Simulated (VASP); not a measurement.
# NbRh (Pmma) in VASP: a series of runs

NbRh is run at these levels: r2SCAN; tasks: single point.

Program: VASP 6.6.1. These are calculated values, not measurements. Logs are shortened: lines on timing, memory, paths and dates and some standing lists are left out, and cuts for length are marked.

### Step 1. The cell of the first run

The structure is orthorhombic, space group Pmma (No. 51). Conventional cell: a = 4.465 Å, b = 2.766 Å, c = 4.791 Å, α = 90.00°, β = 90.00°, γ = 90.00°. Within 3.5 Å of Nb (site symmetry mm2) lie 8 Rh at 2.69 to 2.80 Å and 4 Nb at 2.77 to 2.91 Å. Rh (site symmetry mm2) has 8 Nb at 2.69 to 2.80 Å and 4 Rh at 2.77 to 2.86 Å within 3.5 Å.

### Step 2. Single point, r2SCAN

Contents of POSCAR:

```
NbRh
1.0
    4.4652615500      0.0000000000      0.0000000000
    0.0000000000      2.7664865400      0.0000000000
    0.0000000000      0.0000000000      4.7913959500
Nb Rh
2 2
Direct
    0.2500000000      0.0000000000      0.1948022868
    0.7500000000      0.0000000000      0.8051977132
    0.2500000000      0.5000000000      0.6865849250
    0.7500000000      0.5000000000      0.3134150750
```

Contents of INCAR.step1:

```
PREC = Accurate ; ENCUT = 520
ISMEAR = -1 ; SIGMA = 0.1
LREAL = False ; LASPH = True
NELM = 60 ; NBANDS = 36
GGA = PE ; ALGO = Normal
EDIFF = 1E-4 ; LWAVE = True
LCHARG = False
```

Contents of INCAR.step2:

```
PREC = Accurate ; ENCUT = 520
EDIFF = 1E-6 ; ISMEAR = -1
SIGMA = 0.1 ; LREAL = False
LASPH = True ; NELM = 60
ALGO = Normal ; ISIF = 2
LWAVE = False ; LCHARG = False
METAGGA = R2SCAN ; LMIXTAU = True
NBANDS = 36 ; ISTART = 1
```

Contents of KPOINTS:

```
Automatic mesh
0
Gamma
  8 12 7
```

Potentials or basis: VASP PAW PBE potentials, release 64 (Nb_sv, Rh_pv).

Command:

```bash
cat potpaw_PBE.64/Nb_sv/POTCAR potpaw_PBE.64/Rh_pv/POTCAR > POTCAR
cp INCAR.step1 INCAR
mpirun -np 1 vasp_std > vasp.out
cp INCAR.step2 INCAR
mpirun -np 1 vasp_std > vasp.out
```

OUTCAR:

```text
PREC = Accurate
   ENCUT = 520
   EDIFF = 1E-6
   ISMEAR = -1
   LREAL = False
   LASPH = True
   NELM = 60
   ISIF = 2
   METAGGA = R2SCAN
   ISTART = 1

 ion  position               nearest neighbor table
   1  0.250  0.000  0.195-   4 2.69   4 2.69   4 2.69   4 2.69   3 2.73   3 2.73   3 2.80   3 2.80
                             2 2.91   2 2.91
   2  0.750  0.000  0.805-   3 2.69   3 2.69   3 2.69   3 2.69   4 2.73   4 2.73   4 2.80   4 2.80
                             1 2.91   1 2.91
   3  0.250  0.500  0.687-   2 2.69   2 2.69   2 2.69   2 2.69   1 2.73   1 2.73   1 2.80   1 2.80
                             4 2.86   4 2.86
   4  0.750  0.500  0.313-   1 2.69   1 2.69   1 2.69   1 2.69   2 2.73   2 2.73   2 2.80   2 2.80
                             3 2.86   3 2.86

  LATTYP: Found a simple orthorhombic cell.
 ALAT       =     2.7664865400
 B/A-ratio  =     1.6140550425
 C/A-ratio  =     1.7319426213

  Lattice vectors:

 A1 = (   0.0000000000,  -2.7664865400,   0.0000000000)
 A2 = (   4.4652615500,   0.0000000000,   0.0000000000)
 A3 = (   0.0000000000,   0.0000000000,   4.7913959500)

Analysis of symmetry for initial positions (statically):
=====================================================================
 Subroutine PRICEL returns:
 Original cell was already a primitive cell.

 Routine SETGRP: Setting up the symmetry group for a
 simple orthorhombic supercell.

 Subroutine GETGRP returns: Found  8 space group operations
 (whereof  4 operations were pure point group operations)
 out of a pool of  8 trial point group operations.

The static configuration has the point symmetry C_2h.
 The point group associated with its full space group is D_2h.

Analysis of symmetry for dynamics (positions and initial velocities):
=====================================================================
 Subroutine PRICEL returns:
 Original cell was already a primitive cell.

 Routine SETGRP: Setting up the symmetry group for a
 simple orthorhombic supercell.

 Subroutine GETGRP returns: Found  8 space group operations
 (whereof  4 operations were pure point group operations)
 out of a pool of  8 trial point group operations.

The dynamic configuration has the point symmetry C_2h.
 The point group associated with its full space group is D_2h.

 Subroutine INISYM returns: Found  8 space group operations
 (whereof  4 operations are pure point group operations),
 and found     1 'primitive' translations

----------------------------------------------------------------------------------------

                                     Primitive cell

  volume of cell :      59.1885

[... 94 lines left out ...]
   EDIFFG = 0.1E-04   stopping-criterion for IOM
   NSW    =      0    number of steps for IOM
   IBRION =     -1    ionic relax: 0-MD 1-quasi-New 2-CG
   NFREE  =      0    steps in history (QN), initial steepest desc. (CG)
   ISIF   =      2    stress and relaxation
   ISYM   =      2    0-nonsym 1-usesym 2-fastsym
   POTIM  = 0.5000    time-step for ionic-motion
   TEBEG  =    0.0;   TEEND  =   0.0 temperature during run
   PSTRESS=    0.0 pullay stress
   NELECT =      56.0000    total number of electrons
   NUPDOWN=      -1.0000    fix difference up-down
   EMIN   =  10.00;   EMAX   =-10.00  energy-range for DOS
   EFERMI =   0.00;   METHOD = LEGACY
   ISMEAR =    -1;   SIGMA  =   0.10  broadening in eV -4-tet -1-fermi 0-gaus
   EFERMI_NEDOS =   21; number of points for ismear=-14 and -15
   IALGO  =     38    algorithm
   IMIX   =      4    mixing-type and parameters
     AMIX     =   0.40;   BMIX     =  1.00
     AMIX_MAG =   1.60;   BMIX_MAG =  1.00
  volume/ion in A,a.u.               =      14.80        99.86
  Fermi-wavevector in a.u.,A,eV,Ry     =   1.607157  3.037087 35.143222  2.582954
  Thomas-Fermi vector in A             =   2.703230
   LORBIT       =      0    0 simple, 1 ext, 2 COOP (PROOUT), +10 PAW based schemes
   METAGGA = R2SCAN    functional components
   LHFCALC =     F    Hartree Fock is set to
   AEXX    =    0.0000 exact exchange contribution
   IVDW    =     0    specifies the selected vdW correction
   LEPSILON=     F    determine dielectric tensor
   LRPA    =     F    only Hartree local field effects (RPA)
 non-spin polarized calculation
  energy-cutoff  :      520.00
  volume of cell :       59.19
 maximum number of plane-waves:      1612
 NGX is ok and might be reduce to    36
   NGX = 17   NGY = 11   NGZ = 17

 number of electron      56.0000007 magnetization

 Free energy of the ion-electron system (eV)
  ---------------------------------------------------
  ext. energy  EPLUGINS =         0.00000000
  ---------------------------------------------------
  free energy    TOTEN  =       -99.55759867 eV

  energy without entropy =      -99.43535053  energy(sigma->0) =      -99.49647460

 E-fermi :  12.8088     XC(G=0): -14.7850

 val. band max:       12.8063797754   @ k =   0.2500   0.4167   0.1429
 cond. band min:      12.8089401876   @ k =   0.1250   0.4167   0.2857
 fundamental gap:      0.0025604122
 Fermi energy:        12.8087948992

 k-point     1 :       0.0000    0.0000    0.0000
  band No.  band energies     occupation
      1     -43.9394      2.00000
      2     -43.8401      2.00000
      3     -35.3351      2.00000
      4     -35.2698      2.00000
      5     -35.1930      2.00000
      6     -35.1816      2.00000
[... 925 lines left out ...]
     35      16.4646      0.00000
     36      18.0293      0.00000

 [... further k-points ...]

------------------------ aborting loop because EDIFF is reached ----------------------------------------

  FORCE on cell =-STRESS in cart. coord.  units (eV):
  Direction    XX          YY          ZZ          XY          YZ          ZX
  --------------------------------------------------------------------------------------
  -------------------------------------------------------------------------------------
  Total        6.1685929      6.0145030      5.9989964      0.0000000      0.0000000     -0.0000000
  in kB      166.9779648    162.8068995    162.3871493      0.0000000      0.0000000     -0.0000000
  external PRESSURE =     164.0573379 kB  Pullay stress =       0.0000000 kB

 VOLUME and BASIS-vectors are now :
 -----------------------------------------------------------------------------
  energy-cutoff  :      520.00
  volume of cell :       59.19
      direct lattice vectors                 reciprocal lattice vectors
     4.465261550  0.000000000  0.000000000     0.223951047  0.000000000  0.000000000
     0.000000000  2.766486540  0.000000000     0.000000000  0.361469317  0.000000000
     0.000000000  0.000000000  4.791395950     0.000000000  0.000000000  0.208707444

 POSITION                                       TOTAL-FORCE (eV/Angst)
 -----------------------------------------------------------------------------------
      1.11632      0.00000      0.93337         0.000000     -0.000000     -0.005999
      3.34895      0.00000      3.85802        -0.000000     -0.000000      0.005999
      1.11632      1.38324      3.28970         0.000000      0.000000      0.008925
      3.34895      1.38324      1.50170        -0.000000     -0.000000     -0.008925
 -----------------------------------------------------------------------------------
    total drift:                                0.000000     -0.000000     -0.000000

  FREE ENERGIE OF THE ION-ELECTRON SYSTEM (eV)
  ---------------------------------------------------
  free  energy   TOTEN  =       -99.5575986728 eV

  energy  without entropy=      -99.4353505287  energy(sigma->0) =      -99.49647460
```

Wall time 11 min (1 thread of Intel Xeon 6975P-C, shared host); peak memory 0.36 GiB.

Results:

```
Free energy            : -99.5576 eV
Pressure               : 16.4 GPa
Largest force          : 0.009 eV/Å
Band gap on the k mesh : zero (band 28 reaches 13.97 eV, above the bottom of band 29 at 11.48 eV)
```

Forces on the atoms (eV/Å):
```
Nb   0.000  0.000 -0.006
Nb   0.000  0.000  0.006
Rh   0.000  0.000  0.009
Rh   0.000  0.000 -0.009
```

Caveat: the PAW data sets were made with another functional, which shifts forces and pressure a little.

### Step 3. Single point, r2SCAN

This run uses another cell than the first one, of 16.69 Å³/atom, 1.128 times its volume.

Contents of POSCAR:

```
NbRh
1.0
    4.6477158900      0.0000000000      0.0000000000
    0.0000000000      2.8795275100      0.0000000000
    0.0000000000      0.0000000000      4.9871764200
Nb Rh
2 2
Direct
    0.2500000000      0.0000000000      0.2038543291
    0.7500000000      0.0000000000      0.7961456709
    0.2500000000      0.5000000000      0.6888021696
    0.7500000000      0.5000000000      0.3111978304
```

Contents of INCAR.step1:

```
PREC     = Accurate       # precision mode
ENCUT    = 520            # plane-wave cutoff, eV
ISMEAR   = -1             # smearing method
SIGMA    = 0.1            # smearing width, eV
LREAL    = False          # projectors in reciprocal space
LASPH    = True           # aspherical terms in the spheres
NELM     = 100            # most SCF steps
NBANDS   = 36             # bands
GGA      = PE             # functional
ALGO     = Normal         # electronic algorithm
EDIFF    = 1E-4           # SCF threshold, eV
LWAVE    = True           # write WAVECAR
LCHARG   = False          # write CHGCAR
```

Contents of INCAR.step2:

```
PREC     = Accurate       # precision mode
ENCUT    = 520            # plane-wave cutoff, eV
EDIFF    = 1E-7           # SCF threshold, eV
ISMEAR   = -1             # smearing method
SIGMA    = 0.1            # smearing width, eV
LREAL    = False          # projectors in reciprocal space
LASPH    = True           # aspherical terms in the spheres
NELM     = 100            # most SCF steps
ALGO     = Normal         # electronic algorithm
ISIF     = 2              # what is computed and relaxed
LWAVE    = False          # write WAVECAR
LCHARG   = False          # write CHGCAR
METAGGA  = R2SCAN         # meta-GGA
LMIXTAU  = True         
NBANDS   = 36             # bands
ISTART   = 1
```

Contents of KPOINTS:

```
regular mesh
0
Gamma
  8 12 7
```

Potentials or basis: VASP PAW PBE potentials, release 64 (Nb_sv, Rh_pv).

Command:

```bash
cat potpaw_PBE.64/Nb_sv/POTCAR potpaw_PBE.64/Rh_pv/POTCAR > POTCAR
cp INCAR.step1 INCAR
mpirun -np 1 vasp_std > vasp.out
cp INCAR.step2 INCAR
mpirun -np 1 vasp_std > vasp.out
```

It took 21 min on 1 thread of AMD EPYC 9R45 (Zen 5), shared host; peak memory 0.36 GiB.

It converged, with:

```yaml
Free_energy: -99.6025 eV
Pressure: -11.6 GPa
Largest_force: 0.010 eV/Å
Band_gap_on_the_k_mesh: zero (band 28 reaches 12.04 eV, above the bottom of band 29 at 9.81 eV)
```

Forces on the atoms (eV/Å):
```
Nb   0.000  0.000 -0.010
Nb   0.000  0.000  0.010
Rh   0.000  0.000  0.009
Rh   0.000  0.000 -0.009
```

Stress tensor (GPa, compression positive):
```
-11.53   0.00   0.00
  0.00 -11.98   0.00
  0.00   0.00 -11.38
```

Levels at points of the mesh, in eV from the Fermi level:
| k point | band 25 | band 26 | band 27 | band 28 | band 29 | band 30 | band 31 | band 32 |
| --- | --- | --- | --- | --- | --- | --- | --- | --- |
| (0.00, 0.00, 0.00) | -1.50 | -1.31 | -0.56 | -0.26 | -0.24 | 0.72 | 1.09 | 2.62 |
| (0.50, 0.00, 0.00) | -1.31 | -1.31 | -1.25 | -1.25 | 0.50 | 0.50 | 1.39 | 1.39 |
| (0.00, 0.50, 0.00) | -2.04 | -1.11 | -1.07 | -0.43 | -0.43 | 0.38 | 1.17 | 2.45 |
| (0.50, 0.50, 0.00) | -0.93 | -0.93 | -0.55 | -0.55 | 0.80 | 0.80 | 1.18 | 1.18 |

Caveat: the PAW data sets were made with another functional, which shifts forces and pressure a little.
